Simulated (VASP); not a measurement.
# LaBPd3 (Pm-3m) in VASP: single point with PBE

Aim: the single point of LaBPd3 with PBE.

All numbers are computed with VASP 6.6.1; they aren't measurements. Logs are shortened: lines on timing, memory, paths and dates and some standing lists are left out, and cuts for length are marked.

## Step 1: Starting point

It takes space group Pm-3m (No. 221, cubic). Conventional cell: a = 4.229 Å, b = 4.229 Å, c = 4.229 Å, α = 90.00°, β = 90.00°, γ = 90.00°. La (site symmetry m-3m) has 12 Pd at 2.99 Å as nearest neighbours. B (site symmetry m-3m) has 6 Pd at 2.11 Å as nearest neighbours. Pd (site symmetry 4/mmm) is surrounded by 2 B at 2.11 Å.

## Step 2: Single point, PBE

Input file INCAR:

```
SYSTEM = LaBPd3
  PREC = Accurate
  ENCUT = 520
  EDIFF = 1E-6
  ISMEAR = -1
  SIGMA = 0.05
  LREAL = .False.
  LASPH = .True.
  NELM = 100
  ALGO = Fast
  ISIF = 2
  LWAVE = .False.
  LCHARG = .True.
  GGA = PE
  LELF = .True.
  LVHAR = .True.
  NBANDS = 30
```

Input file KPOINTS:

```
regular mesh
0
Gamma
  7 7 7
  0 0 0
```

Input file POSCAR:

```
LaBPd3
1.0
    4.2290000000      0.0000000000      0.0000000000
    0.0000000000      4.2290000000      0.0000000000
    0.0000000000      0.0000000000      4.2290000000
La B Pd
1 1 3
Direct
    0.0000000000      0.0000000000      0.0000000000
    0.5000000000      0.5000000000      0.5000000000
    0.0000000000      0.5000000000      0.5000000000
    0.5000000000      0.0000000000      0.5000000000
    0.5000000000      0.5000000000      0.0000000000
```

Potentials or basis: VASP PAW PBE potentials, release 64 (La, B, Pd).

On the command line:

```
$ cat potpaw_PBE.64/La/POTCAR potpaw_PBE.64/B/POTCAR potpaw_PBE.64/Pd/POTCAR > POTCAR
$ mpirun -np 1 vasp_std > vasp.out
```

OUTCAR:

```text
SYSTEM = LaBPd3
   PREC = Accurate
   ENCUT = 520
   EDIFF = 1E-6
   ISMEAR = -1
   LREAL = .False.
   LASPH = .True.
   NELM = 100
   ISIF = 2
   GGA = PE

 ion  position               nearest neighbor table
   1  0.000  0.000  0.000-   3 2.99   4 2.99   5 2.99   3 2.99   4 2.99   3 2.99   5 2.99   3 2.99
                             4 2.99   5 2.99   4 2.99   5 2.99
   2  0.500  0.500  0.500-   3 2.11   4 2.11   5 2.11   5 2.11   4 2.11   3 2.11
   3  0.000  0.500  0.500-   2 2.11   2 2.11   4 2.99   5 2.99   1 2.99   5 2.99   1 2.99   4 2.99
                             1 2.99   1 2.99   4 2.99   5 2.99   5 2.99   4 2.99
   4  0.500  0.000  0.500-   2 2.11   2 2.11   3 2.99   5 2.99   1 2.99   5 2.99   1 2.99   3 2.99
                             5 2.99   5 2.99   1 2.99   3 2.99   1 2.99   3 2.99
   5  0.500  0.500  0.000-   2 2.11   2 2.11   3 2.99   4 2.99   1 2.99   3 2.99   4 2.99   1 2.99
                             4 2.99   4 2.99   1 2.99   3 2.99   3 2.99   1 2.99

  LATTYP: Found a simple cubic cell.
 ALAT       =     4.2290000000

  Lattice vectors:

 A1 = (   4.2290000000,   0.0000000000,   0.0000000000)
 A2 = (   0.0000000000,   4.2290000000,   0.0000000000)
 A3 = (   0.0000000000,   0.0000000000,   4.2290000000)

Analysis of symmetry for initial positions (statically):
=====================================================================
 Subroutine PRICEL returns:
 Original cell was already a primitive cell.

 Routine SETGRP: Setting up the symmetry group for a
 simple cubic supercell.

 Subroutine GETGRP returns: Found 48 space group operations
 (whereof 48 operations were pure point group operations)
 out of a pool of 48 trial point group operations.

The static configuration has the point symmetry O_h .

Analysis of symmetry for dynamics (positions and initial velocities):
=====================================================================
 Subroutine PRICEL returns:
 Original cell was already a primitive cell.

 Routine SETGRP: Setting up the symmetry group for a
 simple cubic supercell.

 Subroutine GETGRP returns: Found 48 space group operations
 (whereof 48 operations were pure point group operations)
 out of a pool of 48 trial point group operations.

The dynamic configuration has the point symmetry O_h .

 Subroutine INISYM returns: Found 48 space group operations
 (whereof 48 operations are pure point group operations),
 and found     1 'primitive' translations

----------------------------------------------------------------------------------------

                                     Primitive cell

  volume of cell :      75.6333

  direct lattice vectors                    reciprocal lattice vectors
     4.229000000  0.000000000  0.000000000     0.236462521  0.000000000  0.000000000
     0.000000000  4.229000000  0.000000000     0.000000000  0.236462521  0.000000000
     0.000000000  0.000000000  4.229000000     0.000000000  0.000000000  0.236462521

  length of vectors
     4.229000000  4.229000000  4.229000000     0.236462521  0.236462521  0.236462521

  position of ions in fractional coordinates (direct lattice)
     0.000000000  0.000000000  0.000000000
     0.500000000  0.500000000  0.500000000
     0.000000000  0.500000000  0.500000000
     0.500000000  0.000000000  0.500000000
     0.500000000  0.500000000  0.000000000

  ion indices of the primitive-cell ions
   primitive index   ion index
                 1           1
                 2           2
                 3           3
                 4           4
                 5           5

----------------------------------------------------------------------------------------

 KPOINTS: regular mesh

Automatic generation of k-mesh.
 Grid dimensions read from file:
 generate k-points for:    7    7    7

 Generating k-lattice:

  Cartesian coordinates                     Fractional coordinates (reciprocal lattice)
     0.033780360  0.000000000  0.000000000     0.142857143  0.000000000  0.000000000
     0.000000000  0.033780360  0.000000000     0.000000000  0.142857143  0.000000000
     0.000000000  0.000000000  0.033780360     0.000000000  0.000000000  0.142857143

  Length of vectors
     0.033780360  0.033780360  0.033780360

  Shift w.r.t. Gamma in fractional coordinates (k-lattice)
     0.000000000  0.000000000  0.000000000

 Subroutine IBZKPT returns following result:
 ===========================================

 Found     20 irreducible k-points:

 Following reciprocal coordinates:
            Coordinates               Weight
  0.000000  0.000000  0.000000      1.000000
  0.142857  0.000000  0.000000      6.000000
  0.285714  0.000000  0.000000      6.000000
  0.428571  0.000000  0.000000      6.000000
  0.142857  0.142857  0.000000     12.000000
  0.285714  0.142857  0.000000     24.000000
[... 12 lines left out ...]
  0.428571  0.428571  0.285714     24.000000
  0.428571  0.428571  0.428571      8.000000
   k-points           NKPTS =     20   k-points in BZ     NKDIM =     20   number of bands    NBANDS=     30
   number of dos      NEDOS =    301   number of ions     NIONS =      5
   total plane-waves  NPLWV =  32768
   dimension x,y,z NGX =    32 NGY =   32 NGZ =   32
   dimension x,y,z NGXF=    64 NGYF=   64 NGZF=   64
   ions per type =               1   1   3
   NGX,Y,Z   is equivalent  to a cutoff of  12.58, 12.58, 12.58 a.u.
   NGXF,Y,Z  is equivalent  to a cutoff of  25.16, 25.16, 25.16 a.u.
 SYSTEM =  LaBPd3
   PREC   = accura    normal or accurate (medium, high low for compatibility)
   ISTART =      0    job   : 0-new  1-cont  2-samecut
   ICHARG =      2    charge: 1-file 2-atom 10-const
   ISPIN  =      1    spin polarized calculation?
   LNONCOLLINEAR =      F non collinear calculations
   LSORBIT =      F    spin-orbit coupling
   LASPH  =      T    aspherical Exc in radial PAW
   ENCUT  =  520.0 eV  38.22 Ry    6.18 a.u.   7.86  7.86  7.86*2*pi/ulx,y,z
   NELM   =    100;   NELMIN=  2; NELMDL= -5     # of ELM steps
   EDIFF  = 0.1E-05   stopping-criterion for ELM
   LREAL  =      F    real-space projection
   EDIFFG = 0.1E-04   stopping-criterion for IOM
   NSW    =      0    number of steps for IOM
   IBRION =     -1    ionic relax: 0-MD 1-quasi-New 2-CG
   NFREE  =      0    steps in history (QN), initial steepest desc. (CG)
   ISIF   =      2    stress and relaxation
   ISYM   =      2    0-nonsym 1-usesym 2-fastsym
   POTIM  = 0.5000    time-step for ionic-motion
   TEBEG  =    0.0;   TEEND  =   0.0 temperature during run
   PSTRESS=    0.0 pullay stress
   NELECT =      44.0000    total number of electrons
   NUPDOWN=      -1.0000    fix difference up-down
   EMIN   =  10.00;   EMAX   =-10.00  energy-range for DOS
   EFERMI =   0.00;   METHOD = LEGACY
   ISMEAR =    -1;   SIGMA  =   0.05  broadening in eV -4-tet -1-fermi 0-gaus
   EFERMI_NEDOS =   21; number of points for ismear=-14 and -15
   IALGO  =     68    algorithm
   IMIX   =      4    mixing-type and parameters
     AMIX     =   0.40;   BMIX     =  1.00
     AMIX_MAG =   1.60;   BMIX_MAG =  1.00
  volume/ion in A,a.u.               =      15.13       102.08
  Fermi-wavevector in a.u.,A,eV,Ry     =   1.366642  2.582579 25.411735  1.867710
  Thomas-Fermi vector in A             =   2.492764
   LORBIT       =      0    0 simple, 1 ext, 2 COOP (PROOUT), +10 PAW based schemes
   GGA     = PE    functional components
   LHFCALC =     F    Hartree Fock is set to
   AEXX    =    0.0000 exact exchange contribution
   IVDW    =     0    specifies the selected vdW correction
   LEPSILON=     F    determine dielectric tensor
   LRPA    =     F    only Hartree local field effects (RPA)
 non-spin polarized calculation
 RMM-DIIS sequential band-by-band and
  energy-cutoff  :      520.00
  volume of cell :       75.63
 maximum number of plane-waves:      2052
 NGX is ok and might be reduce to    32
   NGX = 15   NGY = 15   NGZ = 15

 number of electron      43.9999991 magnetization

 Free energy of the ion-electron system (eV)
  ---------------------------------------------------
  ext. energy  EPLUGINS =         0.00000000
  ---------------------------------------------------
  free energy    TOTEN  =       -29.41251369 eV

  energy without entropy =      -29.38112573  energy(sigma->0) =      -29.39681971

 E-fermi :  11.3986     XC(G=0): -12.4663

 val. band max:       11.3394619980   @ k =   0.2857   0.1429   0.1429
 cond. band min:      11.4746512719   @ k =   0.4286   0.2857   0.2857
 fundamental gap:      0.1351892739
 Fermi energy:        11.3986369985

 k-point     1 :       0.0000    0.0000    0.0000
  band No.  band energies     occupation
      1     -21.1353      2.00000
      2      -4.9625      2.00000
      3      -4.9625      2.00000
      4      -4.9625      2.00000
      5       0.6469      2.00000
      6       5.5980      2.00000
[... 22 lines left out ...]
     29      13.9753      0.00000
     30      13.9776      0.00000

 k-point     2 :       0.1429    0.0000    0.0000
  band No.  band energies     occupation
      1     -21.1302      2.00000
      2      -5.0589      2.00000
      3      -4.9711      2.00000
      4      -4.9711      2.00000
      5       0.8034      2.00000
      6       5.7434      2.00000
[... 22 lines left out ...]
     29      13.9694      0.00000
     30      13.9844      0.00000

 k-point     3 :       0.2857    0.0000    0.0000
  band No.  band energies     occupation
      1     -21.1185      2.00000
      2      -5.2640      2.00000
      3      -4.9902      2.00000
      4      -4.9902      2.00000
      5       1.2071      2.00000
      6       5.9217      2.00000
[... 22 lines left out ...]
     29      13.9791      0.00000
     30      14.0008      0.00000

 k-point     4 :       0.4286    0.0000    0.0000
  band No.  band energies     occupation
      1     -21.1090      2.00000
      2      -5.4184      2.00000
      3      -5.0054      2.00000
      4      -5.0054      2.00000
      5       1.6230      2.00000
      6       5.5015      2.00000
[... 484 lines left out ...]
     29      13.9161      0.00000
     30      13.9291      0.00000

 k-point    19 :       0.4286    0.4286    0.2857
  band No.  band energies     occupation
      1     -21.0870      2.00000
      2      -5.2560      2.00000
      3      -5.2378      2.00000
      4      -5.1423      2.00000
      5       3.0211      2.00000
      6       4.3469      2.00000
[... 22 lines left out ...]
     29      13.8853      0.00000
     30      13.9489      0.00000

 k-point    20 :       0.4286    0.4286    0.4286
  band No.  band energies     occupation
      1     -21.0842      2.00000
      2      -5.2192      2.00000
      3      -5.1986      2.00000
      4      -5.1986      2.00000
      5       3.5091      2.00000
      6       4.1056      2.00000
[... 22 lines left out ...]
     29      13.8567      0.00000
     30      14.0056      0.00000

------------------------ aborting loop because EDIFF is reached ----------------------------------------

  FORCE on cell =-STRESS in cart. coord.  units (eV):
  Direction    XX          YY          ZZ          XY          YZ          ZX
  --------------------------------------------------------------------------------------
  -------------------------------------------------------------------------------------
  Total       10.2063881     10.2063881     10.2063881      0.0000000     -0.0000000      0.0000000
  in kB      216.2069271    216.2069271    216.2069271      0.0000000     -0.0000000      0.0000000
  external PRESSURE =     216.2069271 kB  Pullay stress =       0.0000000 kB

 VOLUME and BASIS-vectors are now :
 -----------------------------------------------------------------------------
  energy-cutoff  :      520.00
  volume of cell :       75.63
      direct lattice vectors                 reciprocal lattice vectors
     4.229000000  0.000000000  0.000000000     0.236462521  0.000000000  0.000000000
     0.000000000  4.229000000  0.000000000     0.000000000  0.236462521  0.000000000
     0.000000000  0.000000000  4.229000000     0.000000000  0.000000000  0.236462521

 POSITION                                       TOTAL-FORCE (eV/Angst)
 -----------------------------------------------------------------------------------
      0.00000      0.00000      0.00000         0.000000      0.000000      0.000000
      2.11450      2.11450      2.11450         0.000000      0.000000      0.000000
      0.00000      2.11450      2.11450         0.000000      0.000000      0.000000
      2.11450      0.00000      2.11450         0.000000      0.000000      0.000000
      2.11450      2.11450      0.00000         0.000000      0.000000      0.000000
 -----------------------------------------------------------------------------------
    total drift:                                0.000000     -0.000000     -0.000000

  FREE ENERGIE OF THE ION-ELECTRON SYSTEM (eV)
  ---------------------------------------------------
  free  energy   TOTEN  =       -29.4125136893 eV

  energy  without entropy=      -29.3811257298  energy(sigma->0) =      -29.39681971
```

It took 1.7 min on 1 thread of Intel Xeon Platinum 8259CL at 2.50GHz (Skylake/Cascade Lake), shared host; peak memory 0.21 GiB.

Results:

| Quantity | Value |
| --- | --- |
| Free energy | -29.4125 eV |
| Pressure | 21.6 GPa |
| Band gap on the k mesh | none (metal or under the smearing width) |

Levels at points of the mesh, in eV from the Fermi level:
| k point | band 20 | band 21 | band 22 | band 23 | band 24 | band 25 |
| --- | --- | --- | --- | --- | --- | --- |
| (0.00, 0.00, 0.00) | -1.91 | -1.62 | -1.62 | -1.62 | 2.13 | 2.14 |

Caveat: so large a pressure means that the cell lies far from this level's equilibrium, or that cutoff or potentials fall short. Spin-orbit coupling is left out, which matters for the levels of La.
